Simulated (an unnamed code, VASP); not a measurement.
# GaN in two plane-wave programs

Aim: how closely do two programs agree when they are given the same cell, functional and k mesh? The structure shown is the end of the unnamed-code relaxation below.

Method: plane waves, with VASP 6.6.1 beside it; PBE, in the unnamed code.

## 1. Set-up

The structure is tetragonal, space group I-4m2 (No. 119). The conventional cell has a = 3.088 Å, b = 3.088 Å, c = 4.728 Å, α = 90.00°, β = 90.00°, γ = 90.00°. N has 4 Ga at 1.94 Å nearest. Nearest to Ga lie 4 N at 1.94 Å. Farther neighbours and most contacts between anions are not listed.

## 2. The unnamed code: relaxation, PBE

The unnamed code runs on its PAW soft_1 files.

This run makes the geometry at which the two programs are then compared.

The input, input.yaml:

```yaml
crystal:
  lattice:
    - [0.0, 2.1834375456, 2.3425491833]
    - [2.1834375456, 0.0, 2.3425491833]
    - [2.1834375456, 2.1834375456, 0.0]
  atoms:
    - { symbol: "N", position: [0.25, 0.25, 0.25] }
    - { symbol: Ga, position: [0.0, 0.0, 0.0] }
  conventional_axes: [[-1, 1, 1], [1, -1, 1], [1, 1, -1]]
kpoints:
  mp_grid: { grid: [16, 16, 16] }
hamiltonian:
  xc: pbe
  pseudopotentials: { kind: paw, paw: { folder: soft_1 } }
scf:
  occupations: { method: fixed }
output:
  forces: true
  stress: true
  eigenvalues: true
relax:
  adjacent_minimum: "off"
  f_tol: 0.001
  max_steps: 60
  cell: { stress_tol: 0.01, fix: [a, b, gamma] }
```

Run with:

```
$ dft run input.yaml --threads 4 --pin off --max-ram 10240MiB --backend cpu --events-out ev --progress --plain --runs-dir out
```

Numbers of over 12 decimals in the logs are rounded to 6 here.

The program printed:

```text
Engine: dft, aarch64-unknown-linux-gnu
Pseudopotentials: kind: paw
Pseudopotential: N, paw, valence charge 5, recommended cutoff 420 eV (normal), soft_1/N.paw
Pseudopotential: Ga, paw, valence charge 13, recommended cutoff 420 eV (normal), soft_1/Ga.paw
Functional definition: PBE
  parameter kappa = 0.804
  parameter beta = 0.066725
  exchange = pbe_x(kappa = kappa, mu = beta*pi^2/3)
  correlation = pbe_c(beta = beta)
Crystal: 2 atoms, lattice volume = 22.336 Å³
Basis set: ecut = 420 eV, 443 PW (Γ), exchange–correlation on 48×48×48 points (8 copies of the dense FFT grid, shifted against one another)
Bands: 13, of which v1, the nominal top of the filled ones, is band 9 counted from 1 (8 counted from 0)
Symmetry: 8 space group operations
Space group: I-4m2 (ITA 119), of the structure as read, at distance tolerance 2.8e-5 Å
k-points: 349 of 4096 (time reversal used)
Non-local potential: N, projectors of the file, l = 0: 2, l = 1: 2, l = 2: 1
Non-local potential: Ga, projectors of the file, l = 0: 2, l = 1: 2, l = 2: 3, l = 3: 1
PAW form: soft (Blöchl's): semilocal exchange-correlation on the pseudo side does not see the compensation charge
PAW one-centre angular grid: N, 110 points (default); XC on 64 Gauss nodes
PAW one-centre angular grid: Ga, 590 points (default); XC on 64 Gauss nodes
Initial density: superposition of atomic densities (chi_scale 0.1, normalization cell, long waves kept (reshape's long-wave potential 0.00 eV rms))
Initial wavefunctions: pseudopotential atomic-orbital guess
Functional: x = pbe(κ = 0.804, μ = 0.219515), c = pbe(β = 0.066725)
SCF iter   1: F=—  HF=-4168.556827 eV  |F-HF|=—  |Δ(HF+E_count)|=         —  Δρ=1.15e-1  dr2=2.61e0  ethr=3.10e-3  ⟨swp⟩=4.0  Hψ=20164  notcnv=0  defer=478
preconditioner: auto → none  [insulator: Δε(μ)=2.607 eV  Ē_g=19.277 eV  n_scr=8 (ndim 8)  ℏωp=33.3 eV  f_vac=0.000  ε∞_Penn≈4.0]
SCF iter   2: F=—  HF=-4167.972523 eV  |F-HF|=—  |Δ(HF+E_count)|=   5.84e-1  Δρ=6.21e-2  dr2=5.25e-1  ethr=3.10e-3  ⟨swp⟩=2.2  Hψ=11731  notcnv=0  defer=143
SCF iter   3: F=—  HF=-4167.850835 eV  |F-HF|=—  |Δ(HF+E_count)|=   1.22e-1  Δρ=2.06e-2  dr2=4.51e-2  ethr=2.92e-3  ⟨swp⟩=2.0  Hψ=6439  notcnv=0  defer=692
SCF iter   4: F=—  HF=-4167.849652 eV  |F-HF|=—  |Δ(HF+E_count)|=   1.18e-3  Δρ=8.03e-3  dr2=6.43e-3  ethr=2.50e-4  ⟨swp⟩=2.0  Hψ=9003  notcnv=0  defer=697
SCF iter   5: F=—  HF=-4167.846740 eV  |F-HF|=—  |Δ(HF+E_count)|=   2.91e-3  Δρ=7.69e-4  dr2=5.68e-5  ethr=3.57e-5  ⟨swp⟩=2.0  Hψ=8248  notcnv=0  defer=697
SCF iter   6: F=—  HF=-4167.846774 eV  |F-HF|=—  |Δ(HF+E_count)|=   3.47e-5  Δρ=2.21e-4  dr2=5.67e-6  ethr=3.16e-7  ⟨swp⟩=2.0  Hψ=8124  notcnv=0  defer=694
SCF iter   7: F=-4167.846774 eV  HF=-4167.846774 eV  |F-HF|=2.50e-8  |Δ(HF+E_count)|=   1.48e-7  Δρ=2.13e-5  dr2=4.59e-8  ethr=5.56e-10  ⟨swp⟩=5.2  Hψ=24962  notcnv=0
SCF 1 converged in 7 iterations: F = -4167.846774 eV  dr2 = 4.59e-8
  greatest PAW one-centre occupation: 0.995 electrons in one spin orbital (limit 2), on the Ga atom at site 1 (counted from 0), in its partial waves of l = 2
relax step   1: F+E_penalty+E_count = -4167.84677439 eV  Δ(F+E_penalty+E_count) = +0.000e0 eV  max|allowed force component| = 1.388e-17 eV/Å  Δτ_max = 0.0000 Å  P = +9.682 GPa  Ω = 22.336 Å³  fix = [a, b, gamma]  reactions: a +12.979, b +12.979 GPa  (7 SCF iters, dr2 threshold 1.00e-7 eV, accepted)
[...]
relax step   3: F+E_penalty+E_count = -4167.84835338 eV  Δ(F+E_penalty+E_count) = -1.146e-4 eV  max|allowed force component| = 2.776e-17 eV/Å  Δτ_max = 0.0000 Å  P = +7.670 GPa  Ω = 22.539 Å³  energy of the carried Pulay correction = -3.776e-4 eV  fix = [a, b, gamma]  reactions: a +11.500, b +11.500 GPa  (4 SCF iters, dr2 threshold 2.00e-7 eV, accepted)
[...]
relax step   4: F+E_penalty+E_count = -4167.84875690 eV  Δ(F+E_penalty+E_count) = -4.035e-4 eV  max|allowed force component| = 2.776e-17 eV/Å  Δτ_max = 0.0000 Å  P = +7.697 GPa  Ω = 22.539 Å³  fix = [a, b, gamma]  reactions: a +11.517, b +11.517 GPa  stress off target by 5.78e-2 GPa on what of the cell is left free  SCF on the basis re-selected at this cell (its energy is not comparable with the rows above)  (7 SCF iters)
[...]
relax step   5: F+E_penalty+E_count = -4167.84875053 eV  Δ(F+E_penalty+E_count) = +6.370e-6 eV  max|allowed force component| = 1.388e-17 eV/Å  Δτ_max = 0.0000 Å  P = +7.660 GPa  Ω = 22.542 Å³  energy of the carried Pulay correction = -7.068e-6 eV  fix = [a, b, gamma]  reactions: a +11.490, b +11.490 GPa  (3 SCF iters, dr2 threshold 8.34e-9 eV, accepted)
[...]
relax step   6: F+E_penalty+E_count = -4167.84875858 eV  Δ(F+E_penalty+E_count) = -8.049e-6 eV  max|allowed force component| = 6.939e-18 eV/Å  Δτ_max = 0.0000 Å  P = +7.661 GPa  Ω = 22.542 Å³  fix = [a, b, gamma]  reactions: a +11.490, b +11.490 GPa  stress off target by 1.13e-3 GPa on what of the cell is left free  SCF on the basis re-selected at this cell (its energy is not comparable with the rows above)  (5 SCF iters)
basis re-selected at this cell: Δ(F+E_penalty+E_count) = -8.049e-6 eV, ΔP = +0.000 GPa vs the last step (what re-selecting the basis moved, of the pressure what is left beyond the Pulay correction that the steps carried, after the strain that the cell walked since its last selection, with what the two solves' SCF thresholds leave and, on support functions, any second-order correction that the steps lacked; it is no m [...]
SCF converged after 5 iterations
Free energy (F): -4167.848759 eV
Harris-Foulkes:  -4167.848759 eV  (|F-HF|=9.09e-13)
Internal energy: -4167.848759 eV  (E = F + TS)
E sigma→0 (E₀):  -4167.848759 eV
Fermi energy:    10.014184 eV
--- Per-component energies (eV) ---
  E_band       = -2.127257
  E_kinetic    = 241.369358
  E_local      = -1400.268659  (includes V_loc(G=0)·N_el)
  E_nonlocal   = -54.697871
  E_hartree    = 889.333809
  E_xc         = -122.532770
  E_vxc        = -131.225067  (∫ρ·V_xc dr)
  E_paw        = -2124.544653  (= ΣΔE_a)
  E_vpaw       = -435.973245  (= ΣTr[D̂ρ^β])
  E_aug_tail   = 0.000624  (compensation charges beyond the density's cutoff)
  E_ewald      = -1596.508596
  E_smearing   = -0.000000  (= −TS)
  E_closure    = 0.000000  (closes the sum)
  Σ components = -4167.848759   (vs F -4167.848759, Δ=0.00e0)
--- Forces (eV/Å), atoms counted from 1 ---
  atom   1  N     -0.00000000     0.00000000    -0.00000000
  atom   2  Ga     0.00000000     0.00000000    -0.00000000
  max |Σ_I F_I| component: 1.57e-16 eV/Å
--- Stress (GPa, compression-positive) ---
       11.490189       0.000000      -0.000000
        0.000000      11.490189       0.000000
       -0.000000       0.000000       0.001131
  P = ⅓ Tr σ = 7.6605 GPa (76.605 kbar)
--- Band table (eV; the first three rows and the last of 349) ---
  k-point 0: bands = [... 5 lower, -3.3114, 9.5832, 10.0142, 10.0142, 11.6628, 20.2586, 20.2586, 20.4615]
  k-point 1: bands = [... 5 lower, -3.3129, 9.2733, 9.7530, 9.9780, 12.0892, 19.9964, 20.3442, 20.5350]
  k-point 2: bands = [... 5 lower, -3.3118, 8.3246, 9.5510, 9.8784, 12.8152, 19.4394, 20.5706, 20.6645]
  k-point 348: bands = [... 5 lower, -1.9002, 3.1148, 7.5503, 7.5503, 13.6340, 17.4420, 20.9715, 24.2645]
--- Relaxed structure (4 steps of the walk, 4 accepted, 2 SCFs on fresh bases) ---
  F+E_penalty+E_count = -4167.84875858 eV   max|allowed force component| = 6.939e-18 eV/Å   (the final SCF, on the basis selected at the relaxed cell)
  cell:  # Å, volume = 22.5425 Å³
    - [0, 2.1834375456, 2.364233]
    - [2.1834375456, 0, 2.364233]
    - [2.1834375456, 2.1834375456, 0]
  atoms:
    - { symbol: N, position: [0.25, 0.25, 0.25] }
    - { symbol: Ga, position: [0, 0, 0] }
```

It took 13 s on 4 threads of Arm Neoverse V2, shared host; peak memory 0.45 GiB.

Reading the cycles: dr2 is the Hartree energy of the density residual (eV), the measure of convergence; HF is the Harris–Foulkes estimate of the energy, which meets the free energy F at convergence.

## 3. VASP: single point, PBE, pair 1

The same cell, functional and mesh now go to VASP, with its own data sets.

Lines of VASP's logs that name or quote its potential files are left out.

The input, INCAR:

```
SYSTEM = GaN
PREC = Accurate
ENCUT = 600
EDIFF = 1E-06
NELM = 120
ISMEAR = 0
SIGMA = 0.01
LREAL = .FALSE.
ALGO = Normal
GGA = PE
NBANDS = 15
LORBIT = 11
LWAVE = .FALSE.
LCHARG = .FALSE.
ISIF = 2
LASPH = .TRUE.
GGA_COMPAT = .FALSE.
EFERMI = MIDGAP
KPAR = 2
```

The input, POSCAR:

```
GaN
1.0
    0.0000000000      2.1834375456      2.3642332045
    2.1834375456      0.0000000000      2.3642332045
    2.1834375456      2.1834375456      0.0000000000
N Ga
1 1
Direct
    0.2500000000      0.2500000000      0.2500000000
    0.0000000000      0.0000000000      0.0000000000
```

The input, KPOINTS:

```
Automatic mesh
0
Gamma
16 16 16
0 0 0
```

Potentials, in the order of the species: N and Ga_d (PBE family, release 64).

Run with:

```
$ mpirun -np 2 vasp_std
```

The program printed:

```text
[banner, memory and clock lines left out]
running    2 mpi-ranks, on    1 nodes
 distrk:  each k-point on    1 cores,    2 groups
 distr:  one band on    1 cores,    1 groups

 POSCAR found type information on POSCAR N Ga
 POSCAR found :  2 types and       2 ions
 LDA part: xc-table for (Slater+PW92), standard interpolation
 POSCAR, INCAR and KPOINTS ok, starting setup
 FFT: planning ... GRIDC
 FFT: planning ... GRID_SOFT
 FFT: planning ... GRID
 WAVECAR not read
 entering main loop
       N       E                     dE             d eps       ncg     rms          rms(c)
DAV:   1     0.896396817545E+02    0.89640E+02   -0.10226E+04 11637   0.234E+03
DAV:   2    -0.743201507546E+01   -0.97072E+02   -0.90171E+02 11968   0.362E+02
DAV:   3    -0.140290136076E+02   -0.65970E+01   -0.65640E+01 11807   0.818E+01
DAV:   4    -0.141150810262E+02   -0.86067E-01   -0.86047E-01 13180   0.101E+01
DAV:   5    -0.141162224022E+02   -0.11414E-02   -0.11414E-02 12563   0.104E+00    0.776E+00
DAV:   6    -0.120871768160E+02    0.20290E+01   -0.51715E+00 15875   0.434E+01    0.266E+00
DAV:   7    -0.120975017691E+02   -0.10325E-01   -0.34380E-01 11268   0.702E+00    0.175E+00
DAV:   8    -0.120937881274E+02    0.37136E-02   -0.57758E-02 11898   0.374E+00    0.724E-01
DAV:   9    -0.120898569652E+02    0.39312E-02   -0.16113E-02 15729   0.316E+00    0.184E-01
DAV:  10    -0.120901262006E+02   -0.26924E-03   -0.15683E-03 12318   0.622E-01    0.698E-02
DAV:  11    -0.120900618543E+02    0.64346E-04   -0.26526E-04 15355   0.261E-01    0.148E-02
DAV:  12    -0.120900675791E+02   -0.57249E-05   -0.26409E-05 12486   0.692E-02    0.970E-03
DAV:  13    -0.120900674286E+02    0.15052E-06   -0.15202E-06 11920   0.142E-02
   1 F= -.12090067E+02 E0= -.12090067E+02  d E =0.000000E+00
```

From OUTCAR (step 3):

```text
ion  position               nearest neighbor table
   1  0.250  0.250  0.250-   2 1.94   2 1.94   2 1.94   2 1.94
   2  0.000  0.000  0.000-   1 1.94   1 1.94   1 1.94   1 1.94

  LATTYP: Found a body centered tetragonal cell.
 ALAT       =     3.0878469896
 C/A-ratio  =     1.5313149988

 Subroutine GETGRP returns: Found  8 space group operations
 (whereof  8 operations were pure point group operations)

The static configuration has the point symmetry D_2d.

 Found    349 irreducible k-points:

   k-points           NKPTS =    349   k-points in BZ     NKDIM =    349   number of bands    NBANDS=     15

   dimension x,y,z NGX =    28 NGY =   28 NGZ =   28
   dimension x,y,z NGXF=    56 NGYF=   56 NGZF=   56

   ENCUT  =  600.0 eV  44.10 Ry    6.64 a.u.   6.43  6.43  6.17*2*pi/ulx,y,z

   NELECT =      18.0000    total number of electrons

 k-points in reciprocal lattice and weights: Automatic mesh
   0.00000000  0.00000000  0.00000000       0.000
   0.06250000 -0.00000000  0.00000000       0.002
   0.12500000 -0.00000000  0.00000000       0.002
   0.18750000  0.00000000  0.00000000       0.002
   0.25000000 -0.00000000  0.00000000       0.002
   0.31250000  0.00000000  0.00000000       0.002
   0.37500000  0.00000000  0.00000000       0.002
   0.43750000 -0.00000000  0.00000000       0.002
   0.50000000 -0.00000000  0.00000000       0.001
[...]
-0.31250000  0.18750000  0.50000000       0.001
  -0.25000000  0.25000000  0.50000000       0.000

 average (electrostatic) potential at core
       1 -61.9002       2 -63.3676

 E-fermi :   6.4185

 k-point     1 :       0.0000    0.0000    0.0000
  band No.  band energies     occupation
    ...
      5      -7.6913      2.00000
      6      -7.6885      2.00000
      7       5.1596      2.00000
      8       5.5910      2.00000
      9       5.5910      2.00000
     10       7.2459      0.00000
     11      15.8165      0.00000
     12      15.8165      0.00000
     13      16.0264      0.00000
     14      22.8279      0.00000
    ...

 k-point     2 :       0.0625   -0.0000    0.0000
  band No.  band energies     occupation
    ...
      5      -7.6907      2.00000
      6      -7.6900      2.00000
      7       4.8504      2.00000
      8       5.3299      2.00000
      9       5.5550      2.00000
     10       7.6715      0.00000
     11      15.5571      0.00000
     12      15.9023      0.00000
     13      16.0995      0.00000
     14      22.0909      0.00000
    ...

 k-point     3 :       0.1250   -0.0000    0.0000
  band No.  band energies     occupation
    ...
      5      -7.6935      2.00000
      6      -7.6878      2.00000
      7       3.9021      2.00000
      8       5.1276      2.00000
      9       5.4552      2.00000
     10       8.3968      0.00000
     11      15.0045      0.00000
     12      16.1292      0.00000
     13      16.2301      0.00000
     14      21.4429      0.00000
    ...

  Total        1.5994103      1.5994103     -0.0224117      0.0000000      0.0000000      0.0000000
  in kB      113.6759574    113.6759574     -1.5928839      0.0000000      0.0000000      0.0000000
  external PRESSURE =      75.2530103 kB  Pullay stress =       0.0000000 kB

  energy-cutoff  :      600.00
  volume of cell :       22.54
      direct lattice vectors                 reciprocal lattice vectors
     0.000000000  2.183437546  2.364233205    -0.228996703  0.228996703  0.211485060
     2.183437546  0.000000000  2.364233205     0.228996703 -0.228996703  0.211485060
     2.183437546  2.183437546  0.000000000     0.228996703  0.228996703 -0.211485060

 POSITION                                       TOTAL-FORCE (eV/Angst)
 -----------------------------------------------------------------------------------
      1.09172      1.09172      1.18212         0.000000      0.000000      0.000000
      0.00000      0.00000      0.00000        -0.000000     -0.000000     -0.000000
 -----------------------------------------------------------------------------------
    total drift:                               -0.000000     -0.000000      0.000000

  FREE ENERGIE OF THE ION-ELECTRON SYSTEM (eV)
  ---------------------------------------------------
  free  energy   TOTEN  =       -12.0900674286 eV

  energy  without entropy=      -12.0900674286  energy(sigma->0) =      -12.09006743

 total charge
# of ion       s       p       d       tot
------------------------------------------
    1        1.222   2.519   0.000   3.742
    2        0.792   0.910  10.185  11.887
--------------------------------------------------
tot          2.014   3.430  10.185  15.629

[... 3 further parts left out ...]
```

The run ends at a pressure of 7.53 GPa.

## 4. Comparison

Known differences besides the potentials themselves: fixed occupations in the unnamed code, narrow Gaussian smearing in VASP; the cutoff is 420 eV in the unnamed code and 600 eV in VASP; the unnamed code's pressure holds a Pulay correction, VASP's none. Total energies have different zeros and are not compared.

Both answers:

```tsv
quantity	unnamed code	VASP	difference
pressure (GPa)	7.66	7.53	+0.14
gap on the k mesh (eV)	1.649	1.655	-0.006
```

A gap on the mesh is an upper bound, since the band edges may lie between its points.

## 5. The unnamed code: relaxation, PBE

This run makes the geometry at which the two programs are then compared. The cell compared in this pair holds 22.80 Å³, against 22.54 Å³ for the pair before.

The structure compared here is the end of the unnamed-code relaxation.

Changes to input.yaml since step 2:

```diff
@@ -2,5 +2,5 @@
   lattice:
-    - [0.0, 2.1834375456, 2.3425491833]
-    - [2.1834375456, 0.0, 2.3425491833]
-    - [2.1834375456, 2.1834375456, 0.0]
+    - [0.0, 2.2061816867, 2.3203816633]
+    - [2.2061816867, 0.0, 2.3203816633]
+    - [2.2061816867, 2.2061816867, 0.0]
   atoms:
```

Run with:

```
$ dft run input.yaml --threads 4 --pin off --max-ram 10240MiB --backend cpu --events-out ev --progress --plain --runs-dir out
```

The program printed:

```text
[...]
Crystal: 2 atoms, lattice volume = 22.588 Å³
Basis set: ecut = 420 eV, 443 PW (Γ), exchange–correlation on 48×48×48 points (8 copies of the dense FFT grid, shifted against one another)
Bands: 13, of which v1, the nominal top of the filled ones, is band 9 counted from 1 (8 counted from 0)
Symmetry: 8 space group operations
[...]
k-points: 349 of 4096 (time reversal used)
[...]
k-point 348: bands = [... 5 lower, -1.9980, 3.1284, 7.2994, 7.2994, 13.3392, 16.9984, 20.8891, 23.9005]
--- Relaxed structure (4 steps of the walk, 4 accepted, 2 SCFs on fresh bases) ---
[...]
cell:  # Å, volume = 22.8035 Å³
    - [0, 2.2061816867, 2.342549]
    - [2.2061816867, 0, 2.342549]
    - [2.2061816867, 2.2061816867, 0]
  atoms:
    - { symbol: N, position: [0.25, 0.25, 0.25] }
    - { symbol: Ga, position: [0, 0, 0] }
[key lines of the parts left out:]
SCF converged after 5 iterations
Free energy (F): -4167.877735 eV
Fermi energy:    9.797779 eV
P = ⅓ Tr σ = 5.5388 GPa (55.388 kbar)
```

Wall time 13 s (4 threads of Arm Neoverse V2, shared host); peak memory 0.45 GiB.

## 6. VASP: single point, PBE, pair 2

The same cell, functional and mesh now go to VASP, with its own data sets.

INCAR is that of step 3.

The input, POSCAR:

```
GaN
1.0
    0.0000000000      2.2061816867      2.3425491833
    2.2061816867      0.0000000000      2.3425491833
    2.2061816867      2.2061816867      0.0000000000
N Ga
1 1
Direct
    0.2500000000      0.2500000000      0.2500000000
    0.0000000000      0.0000000000      0.0000000000
```

KPOINTS is that of step 3.

Run with:

```
$ mpirun -np 2 vasp_std
```

The program printed:

```text
[... set-up lines as in an earlier step ...]
 entering main loop
       N       E                     dE             d eps       ncg     rms          rms(c)
DAV:   1     0.896664755858E+02    0.89666E+02   -0.10226E+04 11630   0.233E+03
DAV:   2    -0.727102239156E+01   -0.96937E+02   -0.89738E+02 11989   0.361E+02
DAV:   3    -0.140344539157E+02   -0.67634E+01   -0.67286E+01 11702   0.821E+01
DAV:   4    -0.141249803757E+02   -0.90526E-01   -0.90502E-01 13406   0.103E+01
[...]
DAV:  11    -0.121192506640E+02    0.68661E-04   -0.26881E-04 15446   0.266E-01    0.134E-02
DAV:  12    -0.121192566416E+02   -0.59776E-05   -0.27082E-05 12591   0.685E-02    0.956E-03
DAV:  13    -0.121192564846E+02    0.15708E-06   -0.15288E-06 12164   0.138E-02
   1 F= -.12119256E+02 E0= -.12119256E+02  d E =0.000000E+00
```

(Continued in part 2 of 2.)

[Lines on the potential files, build, host, timing and source positions are cut from VASP's logs without a mark.]

[Logs are printed without paths, hosts, clocks, repeated set-up lines and the standing remarks that a program may print on its own settings, such as how far it seeks lower states.]

[Hosts, paths, dates, database ids (printed as entryN), source tags and the programs' standing remarks are cut or masked in the printed files.]

[VASP runs that did not converge can be left out without a line of their own.]
